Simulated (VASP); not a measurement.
# MgSe: convergence, surface energy

MgSe, slab, 14 atoms in the cell. PBE; PAW potentials Se, Mg (PBE set). VASP 6.6.1.

Wanted: surface energy, atoms not relaxed within 0.02 J/m²; face levels within 0.04 eV.

Crystal: MgSe, Fm-3m; Face: (2 1 1); Starting cell: bulk cell relaxed first with the same functional.

Face levels: vacuum level at each face, counted from the Fermi level.

The series start from vacuum (Å): 12; k spacing (1/Å): 0.35; Smearing SIGMA (eV): 0.05; Cutoff ENCUT (eV): 270; SCF threshold EDIFF (eV): 1e-6; PREC: Accurate; LREAL: .FALSE.; ALGO: Normal; atomic planes: 7. Each series keeps the choices made before it, and each single choice may use up half of a tolerance. Times cover all steps of a run.

## Vacuum (Å)

| Vacuum (Å) | Surface energy, atoms not relaxed (J/m²) | Face levels, largest deviation (eV) | Time (s) |
|---|---|---|---|
| 5 | 1.327 | 0.398 | 19 |
| 7 | 1.359 | 0.115 | 21 |
| 9 | 1.360 | 0.026 | 22 |
| 12 | 1.359 | 0.001 | 29 |
| 15 | 1.358 | 0.001 | 31 |
| 20 (reference) | 1.358 | 0.000 | 34 |

Chosen: 12, the loosest value from which every tighter one stays within half of the tolerance.

## k spacing (1/Å)

| k spacing (1/Å) | Surface energy, atoms not relaxed (J/m²) | Face levels, largest deviation (eV) | Time (s) |
|---|---|---|---|
| 0.8 | 1.305 | 0.193 | 14 |
| 0.6 | 1.342 | 0.160 | 20 |
| 0.45 | 1.360 | 0.117 | 23 |
| 0.35 | 1.359 | 0.010 | 29 |
| 0.25 | 1.368 | 0.052 | 44 |
| 0.2 (reference) | 1.374 | 0.000 | 69 |

Chosen: 0.2; the next looser run is off by more than half of the tolerance, so convergence isn't shown beyond this value.

## Smearing SIGMA (eV)

| Smearing SIGMA (eV) | Surface energy, atoms not relaxed (J/m²) | Face levels, largest deviation (eV) | Time (s) |
|---|---|---|---|
| 0.2 | 1.373 | 0.018 | 66 |
| 0.1 | 1.373 | 0.009 | 67 |
| 0.05 | 1.374 | 0.005 | 69 |
| 0.02 (reference) | 1.374 | 0.000 | 71 |

Chosen: 0.2.

These runs use the 4 × 9 × 1 mesh.

## Cutoff ENCUT (eV)

| Cutoff ENCUT (eV) | Surface energy, atoms not relaxed (J/m²) | Face levels, largest deviation (eV) | Time (s) |
|---|---|---|---|
| 170 | 1.363 | 0.004 | 32 |
| 210 | 1.372 | 0.000 | 36 |
| 240 | 1.372 | 0.001 | 43 |
| 270 | 1.373 | 0.000 | 66 |
| 320 | 1.373 | 0.001 | 72 |
| 380 (reference) | 1.373 | 0.000 | 124 |

Chosen: 170.

## SCF threshold EDIFF (eV)

| SCF threshold EDIFF (eV) | Surface energy, atoms not relaxed (J/m²) | Face levels, largest deviation (eV) | Time (s) |
|---|---|---|---|
| 0.001 | 1.364 | 0.035 | 23 |
| 0.0001 | 1.363 | 0.006 | 28 |
| 1e-5 | 1.363 | 0.001 | 31 |
| 1e-6 | 1.363 | 0.000 | 32 |
| 1e-7 (reference) | 1.363 | 0.000 | 37 |

Chosen: 0.0001.

## PREC

| PREC | Surface energy, atoms not relaxed (J/m²) | Face levels, largest deviation (eV) | Time (s) |
|---|---|---|---|
| Accurate | 1.363 | 0.000 | 28 |
| Normal | 1.361 | 0.026 | 16 |

Chosen: Accurate; no other choice that stays within half of the tolerance saves 30 % of the time.

## LREAL

| LREAL | Surface energy, atoms not relaxed (J/m²) | Face levels, largest deviation (eV) | Time (s) |
|---|---|---|---|
| .FALSE. | 1.363 | 0.000 | 28 |
| Auto | 9.662 | 0.000 | 52 |

Chosen: .FALSE..

## ALGO

| ALGO | Surface energy, atoms not relaxed (J/m²) | Face levels, largest deviation (eV) | Time (s) |
|---|---|---|---|
| Normal | 1.363 | 0.000 | 28 |
| Fast | 1.363 | 0.004 | 27 |
| All | 1.363 | 0.005 | 31 |

Chosen: Normal.

## Atomic planes

| Atomic planes | Surface energy, atoms not relaxed (J/m²) | Face levels, largest deviation (eV) | Time (s) |
|---|---|---|---|
| 4 | 1.336 | 0.034 | 18 |
| 7 | 1.363 | 0.005 | 28 |
| 10 (reference) | 1.371 | 0.000 | 39 |

Chosen: 7.

## All choices together

| Input | Surface energy, atoms not relaxed (J/m²) | Face levels, largest deviation (eV) | Time (s) |
|---|---|---|---|
| program defaults, 7 A of vacuum, k spacing 0.5 1/A (naive) | 1.359 | 0.051 | 5.7 |
| chosen settings | 1.363 | 0.026 | 28 |
| reference settings throughout | 1.382 | 0.000 | 322 |

The chosen settings stay within the tolerance of the reference run, but the reference itself isn't shown to be converged in: k spacing (1/Å).

Values of the reference run: Face levels: 4.408, 4.408 eV.

## The input

INCAR.step1:
```
PREC = Accurate
ENCUT = 170
EDIFF = 1E-4
ISMEAR = 0
SIGMA = 0.2
LREAL = F
LASPH = T
ALGO = Normal
NELM = 120
LWAVE = F
LCHARG = F
GGA = PE
KPAR = 4
```

INCAR.step2, as INCAR.step1 but for:
```
+ LVHAR = T
+ LVACPOTAV = T
+ LDIPOL = T
+ IDIPOL = 3
+ DIPOL = 0.5 0.5 0.5
```

KPOINTS.step1:
```
Automatic mesh
0
Gamma
  4 9 47
  0 0 0
```

KPOINTS.step2:
```
Automatic mesh
0
Gamma
  4 9 1
  0 0 0
```

POSCAR.step1:
```
MgSe
1.0
    9.5332066106      0.0000000000      0.0000000000
    0.0000000000      3.8919153013      0.0000000000
   -3.1777355369      1.9459576507      1.1234991735
Se Mg
1 1
Direct
    0.5000000000      0.0000000000      0.0000000000
    0.0000000000      0.0000000000      0.0000000000
```

POSCAR.step2:
```
MgSe
1.0
    9.5332066106      0.0000000000      0.0000000000
    0.0000000000      3.8919153013      0.0000000000
    0.0000000000      0.0000000000     18.7409950419
Se Mg
7 7
Direct
    0.3333333333      0.2500000000      0.3201537585
    0.0000000000      0.7500000000      0.3801025056
    0.6666666667      0.2500000000      0.4400512529
    0.3333333333      0.7500000000      0.5000000000
    0.0000000000      0.2500000000      0.5599487471
    0.6666666666      0.7500000000      0.6198974944
    0.3333333333      0.2500000000      0.6798462415
    0.8333333333      0.2500000000      0.3201537585
    0.5000000000      0.7500000000      0.3801025056
    0.1666666667      0.2500000000      0.4400512529
    0.8333333333      0.7500000000      0.5000000000
    0.5000000000      0.2500000000      0.5599487471
    0.1666666666      0.7500000000      0.6198974944
    0.8333333333      0.2500000000      0.6798462415
```

Commands (each step's output is kept before the next begins):
```
cat potpaw_PBE.64/Se/POTCAR potpaw_PBE.64/Mg/POTCAR > POTCAR
cp INCAR.step1 INCAR
cp KPOINTS.step1 KPOINTS
cp POSCAR.step1 POSCAR
mpirun -np 4 vasp_std > vasp.out
rm WAVECAR CHG
cp INCAR.step2 INCAR
cp KPOINTS.step2 KPOINTS
cp POSCAR.step2 POSCAR
mpirun -np 4 vasp_std > vasp.out
```

Limits: The atoms keep their starting positions, so the number serves for convergence, not as the relaxed result; with LREAL = Auto it is the small bulk cell that breaks, not the slab.

The chosen input took VASP 6.6.1 28 s on 4 cores (Intel Xeon 6975P-C (Granite Rapids)), a shared host.
